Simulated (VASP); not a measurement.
# Y3Mg (P1) in VASP: a series of runs, part 2 of 2

VASP 6.6.1. The steps go on from the part before.

### 4 Single point, PBEsol (atoms moved at random and the cell strained at random)

INCAR reads:

```
SYSTEM = Y3Mg
PREC = Accurate
ENCUT = 520
EDIFF = 1E-7
ISMEAR = 0
SIGMA = 0.1
LREAL = .False.
LASPH = .True.
NELM = 60
ALGO = Fast
ISIF = 2
LWAVE = .False.
LCHARG = .False.
GGA = PS
NBANDS = 26
```

KPOINTS reads:

```
regular mesh
0
Gamma
  6 6 6
  0 0 0
```

POSCAR reads:

```
Y3Mg
1.0
    4.9709639863      0.0781708259      0.0025937188
    0.0781708259      4.9558844639     -0.0107310590
    0.0025937188     -0.0107310590      4.9391117982
Y Mg
3 1
Direct
    0.4931058433      0.5162990575      0.0086352555
    0.5063972235      0.0057314775      0.5062357381
   -0.0018115696      0.5267659195      0.5022255004
    0.0106810183      0.0000618380      0.0155684679
```

Potentials or basis: VASP PAW PBE potentials, release 64 (Y_sv, Mg).

Run with:

```bash
$ cat potpaw_PBE.64/Y_sv/POTCAR potpaw_PBE.64/Mg/POTCAR > POTCAR
$ mpirun -np 1 vasp_std > vasp.out
```

OUTCAR:

```text
SYSTEM = Y3Mg
   PREC = Accurate
   ENCUT = 520
   EDIFF = 1E-7
   ISMEAR = 0
   LREAL = .False.
   LASPH = .True.
   NELM = 60
   ISIF = 2
   GGA = PS

 ion  position               nearest neighbor table
   1  0.493  0.516  0.009-   4 3.34   2 3.45   3 3.46   2 3.48   3 3.50   3 3.51   2 3.53   2 3.54
                             3 3.54   4 3.56   4 3.57   4 3.57
   2  0.506  0.006  0.506-   3 3.35   1 3.45   4 3.46   1 3.48   4 3.48   4 3.52   3 3.52   1 3.53
                             1 3.54   4 3.55   3 3.56   3 3.61
   3  0.998  0.527  0.502-   2 3.35   4 3.37   4 3.45   1 3.46   1 3.50   1 3.51   2 3.52   4 3.54
                             1 3.54   2 3.56   2 3.61   4 3.65
   4  0.011  0.000  0.016-   1 3.34   3 3.37   3 3.45   2 3.46   2 3.48   2 3.52   3 3.54   2 3.55
                             1 3.56   1 3.57   1 3.57   3 3.65

  LATTYP: Found a triclinic cell.
 ALAT       =     8.5081333024
 B/A-ratio  =     0.5805179540
 C/A-ratio  =     0.5843325540
 COS(alpha) =     0.0010126184
 COS(beta)  =     0.5665756444
 COS(gamma) =     0.5836316532

  Lattice vectors:

 A1 = (  -4.8953868792,   4.8884446970,  -4.9524365760)
 A2 = (  -0.0025937188,   0.0107310590,  -4.9391117982)
 A3 = (  -4.9709639863,  -0.0781708259,  -0.0025937188)

Analysis of symmetry for initial positions (statically):
=====================================================================
 Subroutine PRICEL returns:
 Original cell was already a primitive cell.

 Routine SETGRP: Setting up the symmetry group for a
 triclinic supercell.

 Subroutine GETGRP returns: Found  1 space group operations
 (whereof  1 operations were pure point group operations)
 out of a pool of  2 trial point group operations.

The static configuration has the point symmetry C_1 .

Analysis of symmetry for dynamics (positions and initial velocities):
=====================================================================
 Subroutine PRICEL returns:
 Original cell was already a primitive cell.

 Routine SETGRP: Setting up the symmetry group for a
 triclinic supercell.

 Subroutine GETGRP returns: Found  1 space group operations
 (whereof  1 operations were pure point group operations)
 out of a pool of  2 trial point group operations.

The dynamic configuration has the point symmetry C_1 .

 Subroutine INISYM returns: Found  1 space group operations
 (whereof  1 operations are pure point group operations),
 and found     1 'primitive' translations

----------------------------------------------------------------------------------------

                                     Primitive cell

  volume of cell :     121.6468

  direct lattice vectors                    reciprocal lattice vectors
     4.970963986  0.078170826  0.002593719     0.201218198 -0.003174126 -0.000112564
     0.078170826  4.955884464 -0.010731059    -0.003174126  0.201831349  0.000440180
     0.002593719 -0.010731059  4.939111798    -0.000112564  0.000440180  0.202466568

  length of vectors
     4.971579262  4.956512549  4.939124137     0.201243263  0.201856787  0.202467078

  position of ions in fractional coordinates (direct lattice)
     0.493105843  0.516299057  0.008635256
     0.506397224  0.005731477  0.506235738
     0.998188430  0.526765920  0.502225500
     0.010681018  0.000061838  0.015568468

[... 35 lines left out ...]
  0.000000  0.000000  0.000000      1.000000
  0.166667 -0.000000  0.000000      2.000000
  0.333333 -0.000000  0.000000      2.000000
  0.500000 -0.000000  0.000000      1.000000
 -0.000000  0.166667  0.000000      2.000000
  0.166667  0.166667 -0.000000      2.000000
[... 16 lines left out ...]
  0.333333 -0.000000  0.166667      2.000000
  0.500000 -0.000000  0.166667      2.000000
 [... further k-points ...]
   k-points           NKPTS =    112   k-points in BZ     NKDIM =    112   number of bands    NBANDS=     26
   number of dos      NEDOS =    301   number of ions     NIONS =      4
   total plane-waves  NPLWV =  64000
   dimension x,y,z NGX =    40 NGY =   40 NGZ =   40
   dimension x,y,z NGXF=    80 NGYF=   80 NGZF=   80
   ions per type =               3   1
   NGX,Y,Z   is equivalent  to a cutoff of  13.38, 13.42, 13.46 a.u.
   NGXF,Y,Z  is equivalent  to a cutoff of  26.75, 26.83, 26.93 a.u.
 SYSTEM =  Y3Mg
   PREC   = accura    normal or accurate (medium, high low for compatibility)
   ISTART =      0    job   : 0-new  1-cont  2-samecut
   ICHARG =      2    charge: 1-file 2-atom 10-const
   ISPIN  =      1    spin polarized calculation?
   LNONCOLLINEAR =      F non collinear calculations
   LSORBIT =      F    spin-orbit coupling
   LASPH  =      T    aspherical Exc in radial PAW
   ENCUT  =  520.0 eV  38.22 Ry    6.18 a.u.   9.24  9.22  9.18*2*pi/ulx,y,z
   NELM   =     60;   NELMIN=  2; NELMDL= -5     # of ELM steps
   EDIFF  = 0.1E-06   stopping-criterion for ELM
   LREAL  =      F    real-space projection
   EDIFFG = 0.1E-05   stopping-criterion for IOM
   NSW    =      0    number of steps for IOM
   IBRION =     -1    ionic relax: 0-MD 1-quasi-New 2-CG
   NFREE  =      0    steps in history (QN), initial steepest desc. (CG)
   ISIF   =      2    stress and relaxation
   ISYM   =      2    0-nonsym 1-usesym 2-fastsym
   POTIM  = 0.5000    time-step for ionic-motion
   TEBEG  =    0.0;   TEEND  =   0.0 temperature during run
   PSTRESS=    0.0 pullay stress
   NELECT =      35.0000    total number of electrons
   NUPDOWN=      -1.0000    fix difference up-down
   EMIN   =  10.00;   EMAX   =-10.00  energy-range for DOS
   EFERMI =   0.00;   METHOD = LEGACY
   ISMEAR =     0;   SIGMA  =   0.10  broadening in eV -4-tet -1-fermi 0-gaus
   EFERMI_NEDOS =   21; number of points for ismear=-14 and -15
   IALGO  =     68    algorithm
   IMIX   =      4    mixing-type and parameters
     AMIX     =   0.40;   BMIX     =  1.00
     AMIX_MAG =   1.60;   BMIX_MAG =  1.00
  volume/ion in A,a.u.               =      30.41       205.23
  Fermi-wavevector in a.u.,A,eV,Ry     =   1.080763  2.042347 15.892277  1.168049
  Thomas-Fermi vector in A             =   2.216763
   LORBIT       =      0    0 simple, 1 ext, 2 COOP (PROOUT), +10 PAW based schemes
   GGA     = PS    functional components
   LHFCALC =     F    Hartree Fock is set to
   AEXX    =    0.0000 exact exchange contribution
   IVDW    =     0    specifies the selected vdW correction
   LEPSILON=     F    determine dielectric tensor
   LRPA    =     F    only Hartree local field effects (RPA)
 non-spin polarized calculation
 RMM-DIIS sequential band-by-band and
 Gauss-broadening in eV      SIGMA  =   0.10
  energy-cutoff  :      520.00
  volume of cell :      121.65
 maximum number of plane-waves:      3306
 NGX is ok and might be reduce to    40
   NGX = 19   NGY = 19   NGZ = 19

 number of electron      35.0000001 magnetization

 Free energy of the ion-electron system (eV)
  ---------------------------------------------------
  ext. energy  EPLUGINS =         0.00000000
  ---------------------------------------------------
  free energy    TOTEN  =       -22.02718795 eV

  energy without entropy =      -21.98234135  energy(sigma->0) =      -22.00476465

 E-fermi :   2.7161     XC(G=0):  -9.3309

 val. band max:        2.7155925180   @ k =   0.1667   0.3333   0.5000
 cond. band min:       2.7171616676   @ k =  -0.1667   0.3333   0.0000
 fundamental gap:      0.0015691496
 Fermi energy:         2.7161270494

 k-point     1 :       0.0000    0.0000    0.0000
  band No.  band energies     occupation
      1     -39.9390      2.00000
      2     -39.8519      2.00000
      3     -39.8497      2.00000
      4     -20.1874      2.00000
      5     -20.1528      2.00000
      6     -20.1280      2.00000
[... 685 lines left out ...]
     25       5.9403      0.00000
     26       6.0307      0.00000

 [... further k-points ...]

------------------------ aborting loop because EDIFF is reached ----------------------------------------

  FORCE on cell =-STRESS in cart. coord.  units (eV):
  Direction    XX          YY          ZZ          XY          YZ          ZX
  --------------------------------------------------------------------------------------
  -------------------------------------------------------------------------------------
  Total       -1.5430916     -1.4312976     -1.4217187     -0.6323138      0.0314392     -0.0454679
  in kB      -20.3236424    -18.8512348    -18.7250729     -8.3280346      0.4140770     -0.5988452
  external PRESSURE =     -19.2999834 kB  Pullay stress =       0.0000000 kB

 VOLUME and BASIS-vectors are now :
 -----------------------------------------------------------------------------
  energy-cutoff  :      520.00
  volume of cell :      121.65
      direct lattice vectors                 reciprocal lattice vectors
     4.970963986  0.078170826  0.002593719     0.201218198 -0.003174126 -0.000112564
     0.078170826  4.955884464 -0.010731059    -0.003174126  0.201831349  0.000440180
     0.002593719 -0.010731059  4.939111798    -0.000112564  0.000440180  0.202466568

 POSITION                                       TOTAL-FORCE (eV/Angst)
 -----------------------------------------------------------------------------------
      2.49159      2.59717      0.03839         0.150891     -0.208736     -0.070047
      2.51904      0.06256      2.50161        -0.117051      0.338312      0.068281
      5.00444      2.68323      2.47748         0.120482     -0.356354      0.124840
      0.05314      0.00097      0.07692        -0.154321      0.226778     -0.123073
 -----------------------------------------------------------------------------------
    total drift:                               -0.000055      0.000149     -0.000135

  FREE ENERGIE OF THE ION-ELECTRON SYSTEM (eV)
  ---------------------------------------------------
  free  energy   TOTEN  =       -22.0271879537 eV

  energy  without entropy=      -21.9823413532  energy(sigma->0) =      -22.00476465
```

Wall time 18 min (1 thread of Oxide Virtual Turin-like, shared host); peak memory 0.46 GiB.

Results:

```yaml
Free_energy: -22.0272 eV
Pressure: -1.9 GPa
Largest_force: 0.396 eV/Å
Band_gap_on_the_k_mesh: zero (an odd number of electrons rules out a gap without spin polarisation)
```

Forces on the atoms (eV/Å):
```
Y    0.151 -0.209 -0.070
Y   -0.117  0.338  0.068
Y    0.120 -0.356  0.125
Mg  -0.154  0.227 -0.123
```

Stress tensor (GPa, compression positive):
```
-2.03 -0.83 -0.06
-0.83 -1.89  0.04
-0.06  0.04 -1.87
```

Levels at points of the mesh, in eV from the Fermi level:
```tsv
k point	band 14	band 15	band 16	band 17	band 18	band 19	band 20	band 21
(0.00, 0.00, 0.00)	-2.19	-0.86	-0.84	-0.40	-0.37	-0.31	1.51	1.59
(0.50, 0.00, 0.00)	-3.20	-1.05	-0.18	-0.15	0.09	0.47	1.08	1.11
(0.00, 0.50, 0.00)	-3.17	-1.05	-0.18	-0.14	0.09	0.45	1.08	1.11
(0.50, 0.50, 0.00)	-2.00	-1.84	-1.15	-0.27	0.36	0.47	0.67	1.31
(0.00, 0.00, 0.50)	-3.18	-1.04	-0.24	-0.10	0.10	0.46	1.03	1.11
(0.50, 0.00, 0.50)	-1.91	-1.91	-1.15	-0.27	0.34	0.54	0.55	1.32
(0.00, 0.50, 0.50)	-1.92	-1.90	-1.14	-0.31	0.33	0.55	0.58	1.29
(0.50, 0.50, 0.50)	-1.53	-1.48	-1.42	0.02	0.08	0.16	0.85	1.51
```

Caveat: the cell differs from its parent crystal (atoms moved at random and the cell strained at random); the PAW data sets were made with another functional, which shifts forces and pressure a little.

### 5 Single point, PBEsol

INCAR reads:

```
ALGO = Fast ; EDIFF = 1E-6
ENCUT = 520 ; GGA = PS
ISIF = 2 ; ISMEAR = 0
LASPH = True ; LCHARG = False
LREAL = False ; LWAVE = False
NBANDS = 26 ; NELM = 100
PREC = Accurate ; SIGMA = 0.1
```

KPOINTS reads:

```
k-points
0
Gamma
  6 6 6
```

POSCAR is that of step 4.

Run with:

```bash
$ cat potpaw_PBE.64/Y_sv/POTCAR potpaw_PBE.64/Mg/POTCAR > POTCAR
$ mpirun -np 1 vasp_std > vasp.out
```

Wall time 14 min (1 thread of Oxide Virtual Turin-like, shared host); peak memory 0.46 GiB.

Results (log left out):

```
Free energy            : -22.0272 eV
Pressure               : -1.9 GPa
Largest force          : 0.396 eV/Å
Band gap on the k mesh : zero (an odd number of electrons rules out a gap without spin polarisation)
```

Forces on the atoms (eV/Å):
```
Y    0.151 -0.209 -0.070
Y   -0.117  0.338  0.068
Y    0.120 -0.356  0.125
Mg  -0.154  0.227 -0.123
```

Stress tensor (GPa, compression positive):
```
-2.03 -0.83 -0.06
-0.83 -1.89  0.04
-0.06  0.04 -1.87
```

Levels at points of the mesh, in eV from the Fermi level:
| k point | band 13 | band 14 | band 15 | band 16 | band 17 | band 18 | band 19 | band 20 | band 21 | band 22 |
| --- | --- | --- | --- | --- | --- | --- | --- | --- | --- | --- |
| (0.00, 0.00, 0.00) | -5.06 | -2.19 | -0.86 | -0.84 | -0.40 | -0.37 | -0.31 | 1.51 | 1.59 | 1.60 |
| (0.50, 0.00, 0.00) | -3.38 | -3.20 | -1.05 | -0.18 | -0.15 | 0.09 | 0.47 | 1.08 | 1.11 | 1.82 |
| (0.00, 0.50, 0.00) | -3.38 | -3.17 | -1.05 | -0.18 | -0.14 | 0.09 | 0.45 | 1.08 | 1.11 | 1.74 |
| (0.50, 0.50, 0.00) | -2.44 | -2.00 | -1.84 | -1.15 | -0.27 | 0.36 | 0.47 | 0.67 | 1.31 | 1.33 |
| (0.00, 0.00, 0.50) | -3.36 | -3.18 | -1.04 | -0.24 | -0.10 | 0.10 | 0.46 | 1.03 | 1.11 | 1.86 |
| (0.50, 0.00, 0.50) | -2.43 | -1.91 | -1.91 | -1.15 | -0.27 | 0.34 | 0.54 | 0.55 | 1.32 | 1.33 |
| (0.00, 0.50, 0.50) | -2.41 | -1.92 | -1.90 | -1.14 | -0.31 | 0.33 | 0.55 | 0.58 | 1.29 | 1.30 |
| (0.50, 0.50, 0.50) | -2.83 | -1.53 | -1.48 | -1.42 | 0.02 | 0.08 | 0.16 | 0.85 | 1.51 | 1.61 |

Caveat: the PAW data sets were made with another functional, which shifts forces and pressure a little.

### 6 The runs side by side

```tsv
k mesh	cutoff (eV)	gap on the mesh (eV)	pressure (GPa)	largest force (eV/Å)
1 × 1 × 1	600	none	-17.0	0.72
4 × 4 × 4	600	none	-2.1	0.43
6 × 6 × 6	520	none	-1.9	0.40
```

Alike in all rows: task single point; level PBEsol; potentials or basis VASP PAW PBE potentials, release 64 (Y_sv, Mg); no spin polarisation; cell as given; smearing gaussian 0.1 eV.

Caveats: some runs use coarse meshes; the PAW data sets were made with another functional, which shifts forces and pressure a little.

Absolute energies hang on the potentials; compare differences alone.

The gap in the log of VASP goes by the Fermi energy; the results here count the filled bands.